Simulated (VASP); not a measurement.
# Li3Ca (Fm-3m) in VASP: single point with PBEsol

Aim: the single point of Li3Ca with PBEsol.

All numbers are computed with VASP 6.6.1; they aren't measurements. Logs are shortened: lines on timing, memory, paths and dates and some standing lists are left out, and cuts for length are marked.

## (1) The cell of the first run

It takes space group Fm-3m (No. 225, cubic). The conventional cell has a = 7.534 Å, b = 7.534 Å, c = 7.534 Å, α = 90.00°, β = 90.00°, γ = 90.00°. Within 4.3 Å of Li (site symmetry -43m) lie 4 Ca at 3.26 Å and 10 Li at 3.26 to 3.77 Å. Within 4.3 Å of Li (site symmetry m-3m) lie 8 Li at 3.26 Å and 6 Ca at 3.77 Å. Ca (site symmetry m-3m) has 14 Li at 3.26 to 3.77 Å within 4.3 Å.

## (2) Single point, PBEsol

Contents of INCAR:

```
SYSTEM = Li3Ca
PREC = Accurate
ENCUT = 520
EDIFF = 1E-7
ISMEAR = 0
SIGMA = 0.15
LREAL = .FALSE.
LASPH = .TRUE.
NELM = 100
ALGO = Normal
ISIF = 2
LWAVE = .FALSE.
LCHARG = .FALSE.
GGA = PS
NBANDS = 18
```

Contents of KPOINTS:

```
Automatic mesh
0
G
  5 5 5
  0 0 0
```

Contents of POSCAR:

```
Li3Ca
1.0
    0.0000000000      3.7668700000      3.7668700000
    3.7668700000      0.0000000000      3.7668700000
    3.7668700000      3.7668700000      0.0000000000
Li Ca
3 1
Direct
    0.7500000000      0.7500000000      0.7500000000
    0.2500000000      0.2500000000      0.2500000000
    0.0000000000      0.0000000000      0.0000000000
    0.5000000000      0.5000000000      0.5000000000
```

Potentials or basis: VASP PAW PBE potentials, release 64 (Li_sv, Ca_sv).

Command:

```sh
$ cat potpaw_PBE.64/Li_sv/POTCAR potpaw_PBE.64/Ca_sv/POTCAR > POTCAR
$ mpirun -np 1 vasp_std > vasp.out
```

OUTCAR:

```text
SYSTEM = Li3Ca
   PREC = Accurate
   ENCUT = 520
   EDIFF = 1E-7
   ISMEAR = 0
   LREAL = .FALSE.
   LASPH = .TRUE.
   NELM = 100
   ISIF = 2
   GGA = PS

 ion  position               nearest neighbor table
   1  0.750  0.750  0.750-
   2  0.250  0.250  0.250-
   3  0.000  0.000  0.000-
   4  0.500  0.500  0.500-

  LATTYP: Found a face centered cubic cell.
 ALAT       =     7.5337400000

  Lattice vectors:

 A1 = (   0.0000000000,   3.7668700000,   3.7668700000)
 A2 = (   3.7668700000,   0.0000000000,   3.7668700000)
 A3 = (   3.7668700000,   3.7668700000,   0.0000000000)

Analysis of symmetry for initial positions (statically):
=====================================================================
 Subroutine PRICEL returns:
 Original cell was already a primitive cell.

 Routine SETGRP: Setting up the symmetry group for a
 face centered cubic supercell.

 Subroutine GETGRP returns: Found 48 space group operations
 (whereof 48 operations were pure point group operations)
 out of a pool of 48 trial point group operations.

The static configuration has the point symmetry O_h .

Analysis of symmetry for dynamics (positions and initial velocities):
=====================================================================
 Subroutine PRICEL returns:
 Original cell was already a primitive cell.

 Routine SETGRP: Setting up the symmetry group for a
 face centered cubic supercell.

 Subroutine GETGRP returns: Found 48 space group operations
 (whereof 48 operations were pure point group operations)
 out of a pool of 48 trial point group operations.

The dynamic configuration has the point symmetry O_h .

 Subroutine INISYM returns: Found 48 space group operations
 (whereof 48 operations are pure point group operations),
 and found     1 'primitive' translations

----------------------------------------------------------------------------------------

                                     Primitive cell

  volume of cell :     106.8986

  direct lattice vectors                    reciprocal lattice vectors
     0.000000000  3.766870000  3.766870000    -0.132736197  0.132736197  0.132736197
     3.766870000  0.000000000  3.766870000     0.132736197 -0.132736197  0.132736197
     3.766870000  3.766870000  0.000000000     0.132736197  0.132736197 -0.132736197

  length of vectors
     5.327158642  5.327158642  5.327158642     0.229905838  0.229905838  0.229905838

  position of ions in fractional coordinates (direct lattice)
     0.750000000  0.750000000  0.750000000
     0.250000000  0.250000000  0.250000000
     0.000000000  0.000000000  0.000000000
     0.500000000  0.500000000  0.500000000

  ion indices of the primitive-cell ions
   primitive index   ion index
                 1           1
                 2           2
                 3           3
                 4           4

----------------------------------------------------------------------------------------

 KPOINTS: Automatic mesh

Automatic generation of k-mesh.
 Grid dimensions read from file:
 generate k-points for:    5    5    5

 Generating k-lattice:

  Cartesian coordinates                     Fractional coordinates (reciprocal lattice)
    -0.026547239  0.026547239  0.026547239     0.200000000  0.000000000  0.000000000
     0.026547239 -0.026547239  0.026547239     0.000000000  0.200000000  0.000000000
     0.026547239  0.026547239 -0.026547239     0.000000000  0.000000000  0.200000000

  Length of vectors
     0.045981168  0.045981168  0.045981168

  Shift w.r.t. Gamma in fractional coordinates (k-lattice)
     0.000000000  0.000000000  0.000000000

 Subroutine IBZKPT returns following result:
 ===========================================

 Found     10 irreducible k-points:

 Following reciprocal coordinates:
            Coordinates               Weight
  0.000000  0.000000  0.000000      1.000000
  0.200000  0.000000  0.000000      8.000000
  0.400000  0.000000  0.000000      8.000000
  0.200000  0.200000  0.000000      6.000000
  0.400000  0.200000  0.000000     24.000000
 -0.400000  0.200000  0.000000     24.000000
 -0.200000  0.200000  0.000000     12.000000
  0.400000  0.400000  0.000000      6.000000
 -0.400000  0.400000  0.000000     12.000000
 -0.400000  0.400000  0.200000     24.000000
   k-points           NKPTS =     10   k-points in BZ     NKDIM =     10   number of bands    NBANDS=     18
   number of dos      NEDOS =    301   number of ions     NIONS =      4
   total plane-waves  NPLWV =  64000
   dimension x,y,z NGX =    40 NGY =   40 NGZ =   40
   dimension x,y,z NGXF=    80 NGYF=   80 NGZF=   80
   ions per type =               3   1
   NGX,Y,Z   is equivalent  to a cutoff of  12.48, 12.48, 12.48 a.u.
   NGXF,Y,Z  is equivalent  to a cutoff of  24.97, 24.97, 24.97 a.u.
 SYSTEM =  Li3Ca
   PREC   = accura    normal or accurate (medium, high low for compatibility)
   ISTART =      0    job   : 0-new  1-cont  2-samecut
   ICHARG =      2    charge: 1-file 2-atom 10-const
   ISPIN  =      1    spin polarized calculation?
   LNONCOLLINEAR =      F non collinear calculations
   LSORBIT =      F    spin-orbit coupling
   LASPH  =      T    aspherical Exc in radial PAW
   ENCUT  =  520.0 eV  38.22 Ry    6.18 a.u.   9.90  9.90  9.90*2*pi/ulx,y,z
   NELM   =    100;   NELMIN=  2; NELMDL= -5     # of ELM steps
   EDIFF  = 0.1E-06   stopping-criterion for ELM
   LREAL  =      F    real-space projection
   EDIFFG = 0.1E-05   stopping-criterion for IOM
   NSW    =      0    number of steps for IOM
   IBRION =     -1    ionic relax: 0-MD 1-quasi-New 2-CG
   NFREE  =      0    steps in history (QN), initial steepest desc. (CG)
   ISIF   =      2    stress and relaxation
   ISYM   =      2    0-nonsym 1-usesym 2-fastsym
   POTIM  = 0.5000    time-step for ionic-motion
   TEBEG  =    0.0;   TEEND  =   0.0 temperature during run
   PSTRESS=    0.0 pullay stress
   NELECT =      19.0000    total number of electrons
   NUPDOWN=      -1.0000    fix difference up-down
   EMIN   =  10.00;   EMAX   =-10.00  energy-range for DOS
   EFERMI =   0.00;   METHOD = LEGACY
   ISMEAR =     0;   SIGMA  =   0.15  broadening in eV -4-tet -1-fermi 0-gaus
   EFERMI_NEDOS =   21; number of points for ismear=-14 and -15
   IALGO  =     38    algorithm
   IMIX   =      4    mixing-type and parameters
     AMIX     =   0.40;   BMIX     =  1.00
     AMIX_MAG =   1.60;   BMIX_MAG =  1.00
  volume/ion in A,a.u.               =      26.72       180.35
  Fermi-wavevector in a.u.,A,eV,Ry     =   0.920454  1.739406 11.527339  0.847235
  Thomas-Fermi vector in A             =   2.045761
   LORBIT       =      0    0 simple, 1 ext, 2 COOP (PROOUT), +10 PAW based schemes
   GGA     = PS    functional components
   LHFCALC =     F    Hartree Fock is set to
   AEXX    =    0.0000 exact exchange contribution
   IVDW    =     0    specifies the selected vdW correction
   LEPSILON=     F    determine dielectric tensor
   LRPA    =     F    only Hartree local field effects (RPA)
 non-spin polarized calculation
 Gauss-broadening in eV      SIGMA  =   0.15
  energy-cutoff  :      520.00
  volume of cell :      106.90
 maximum number of plane-waves:      2900
   NGX = 19   NGY = 19   NGZ = 19

 number of electron      19.0000006 magnetization

 Free energy of the ion-electron system (eV)
  ---------------------------------------------------
  ext. energy  EPLUGINS =         0.00000000
  ---------------------------------------------------
  free energy    TOTEN  =        -7.87034003 eV

  energy without entropy =       -7.83577030  energy(sigma->0) =       -7.85305517

 E-fermi :   0.9635     XC(G=0):  -7.2413

 val. band max:        0.9608660516   @ k =  -0.4000   0.2000   0.0000
 cond. band min:       1.1375015406   @ k =   0.2000   0.0000   0.0000
 fundamental gap:      0.1766354890
 Fermi energy:         0.9635335124

 k-point     1 :       0.0000    0.0000    0.0000
  band No.  band energies     occupation
      1     -45.0351      2.00000
      2     -45.0337      2.00000
      3     -44.8246      2.00000
      4     -40.9770      2.00000
      5     -22.0394      2.00000
      6     -22.0394      2.00000
[... 10 lines left out ...]
     17       6.0481      0.00000
     18       6.0481      0.00000

 k-point     2 :       0.2000    0.0000    0.0000
  band No.  band energies     occupation
      1     -45.0349      2.00000
      2     -45.0337      2.00000
      3     -44.8246      2.00000
      4     -40.9770      2.00000
      5     -22.0407      2.00000
      6     -22.0396      2.00000
[... 10 lines left out ...]
     17       5.5173      0.00000
     18       5.6466      0.00000

 k-point     3 :       0.4000    0.0000    0.0000
  band No.  band energies     occupation
      1     -45.0345      2.00000
      2     -45.0341      2.00000
      3     -44.8246      2.00000
      4     -40.9769      2.00000
      5     -22.0429      2.00000
      6     -22.0401      2.00000
[... 10 lines left out ...]
     17       5.4808      0.00000
     18       6.0570      0.00000

 k-point     4 :       0.2000    0.2000    0.0000
  band No.  band energies     occupation
      1     -45.0349      2.00000
      2     -45.0338      2.00000
      3     -44.8246      2.00000
      4     -40.9769      2.00000
      5     -22.0407      2.00000
      6     -22.0400      2.00000
[... 10 lines left out ...]
     17       5.4432      0.00000
     18       5.9726      0.00000

 k-point     5 :       0.4000    0.2000    0.0000
  band No.  band energies     occupation
      1     -45.0346      2.00000
      2     -45.0340      2.00000
      3     -44.8247      2.00000
      4     -40.9769      2.00000
      5     -22.0423      2.00000
      6     -22.0405      2.00000
[... 10 lines left out ...]
     17       5.7908      0.00000
     18       6.3820      0.00000

 k-point     6 :      -0.4000    0.2000    0.0000
  band No.  band energies     occupation
      1     -45.0344      2.00000
      2     -45.0343      2.00000
      3     -44.8247      2.00000
      4     -40.9769      2.00000
      5     -22.0428      2.00000
      6     -22.0411      2.00000
[... 10 lines left out ...]
     17       5.8461      0.00000
     18       6.5773      0.00000

 k-point     7 :      -0.2000    0.2000    0.0000
  band No.  band energies     occupation
      1     -45.0347      2.00000
      2     -45.0339      2.00000
      3     -44.8246      2.00000
      4     -40.9769      2.00000
      5     -22.0418      2.00000
      6     -22.0406      2.00000
[... 10 lines left out ...]
     17       5.5996      0.00000
     18       6.1121      0.00000

 k-point     8 :       0.4000    0.4000    0.0000
  band No.  band energies     occupation
      1     -45.0346      2.00000
      2     -45.0340      2.00000
      3     -44.8247      2.00000
      4     -40.9769      2.00000
      5     -22.0426      2.00000
      6     -22.0410      2.00000
[... 10 lines left out ...]
     17       5.8150      0.00000
     18       6.8103      0.00000

 k-point     9 :      -0.4000    0.4000    0.0000
  band No.  band energies     occupation
      1     -45.0344      2.00000
      2     -45.0341      2.00000
      3     -44.8247      2.00000
      4     -40.9769      2.00000
      5     -22.0426      2.00000
      6     -22.0417      2.00000
[... 10 lines left out ...]
     17       6.0123      0.00000
     18       6.7633      0.00000

 k-point    10 :      -0.4000    0.4000    0.2000
  band No.  band energies     occupation
      1     -45.0344      2.00000
      2     -45.0342      2.00000
      3     -44.8247      2.00000
      4     -40.9769      2.00000
      5     -22.0424      2.00000
      6     -22.0416      2.00000
[... 10 lines left out ...]
     17       6.2328      0.00000
     18       6.6007      0.00000

------------------------ aborting loop because EDIFF is reached ----------------------------------------

  FORCE on cell =-STRESS in cart. coord.  units (eV):
  Direction    XX          YY          ZZ          XY          YZ          ZX
  --------------------------------------------------------------------------------------
  -------------------------------------------------------------------------------------
  Total       -0.3232592     -0.3232592     -0.3232592      0.0000000      0.0000000      0.0000000
  in kB       -4.8449530     -4.8449530     -4.8449530      0.0000000      0.0000000      0.0000000
  external PRESSURE =      -4.8449530 kB  Pullay stress =       0.0000000 kB

 VOLUME and BASIS-vectors are now :
 -----------------------------------------------------------------------------
  energy-cutoff  :      520.00
  volume of cell :      106.90
      direct lattice vectors                 reciprocal lattice vectors
     0.000000000  3.766870000  3.766870000    -0.132736197  0.132736197  0.132736197
     3.766870000  0.000000000  3.766870000     0.132736197 -0.132736197  0.132736197
     3.766870000  3.766870000  0.000000000     0.132736197  0.132736197 -0.132736197

 POSITION                                       TOTAL-FORCE (eV/Angst)
 -----------------------------------------------------------------------------------
      5.65030      5.65030      5.65030         0.000000      0.000000      0.000000
      1.88343      1.88343      1.88343        -0.000000     -0.000000     -0.000000
      0.00000      0.00000      0.00000        -0.000000     -0.000000     -0.000000
      3.76687      3.76687      3.76687        -0.000000     -0.000000     -0.000000
 -----------------------------------------------------------------------------------
    total drift:                               -0.000000     -0.000000      0.000000

  FREE ENERGIE OF THE ION-ELECTRON SYSTEM (eV)
  ---------------------------------------------------
  free  energy   TOTEN  =        -7.8703400256 eV

  energy  without entropy=       -7.8357703045  energy(sigma->0) =       -7.85305517
```

Run time: 42 s. Hardware: 1 thread of Intel Xeon 8259CL, shared host; peak memory 0.24 GiB.

What came out:

```
Free energy            : -7.8703 eV
Band gap on the k mesh : zero (an odd number of electrons rules out a gap without spin polarisation)
```

Caveat: the cutoff is under 1.25 times the usual one of these potentials, so pressure, stress and relaxed cells hold a basis-set (Pulay) error; the PAW data sets were made with another functional, which shifts forces and pressure a little.
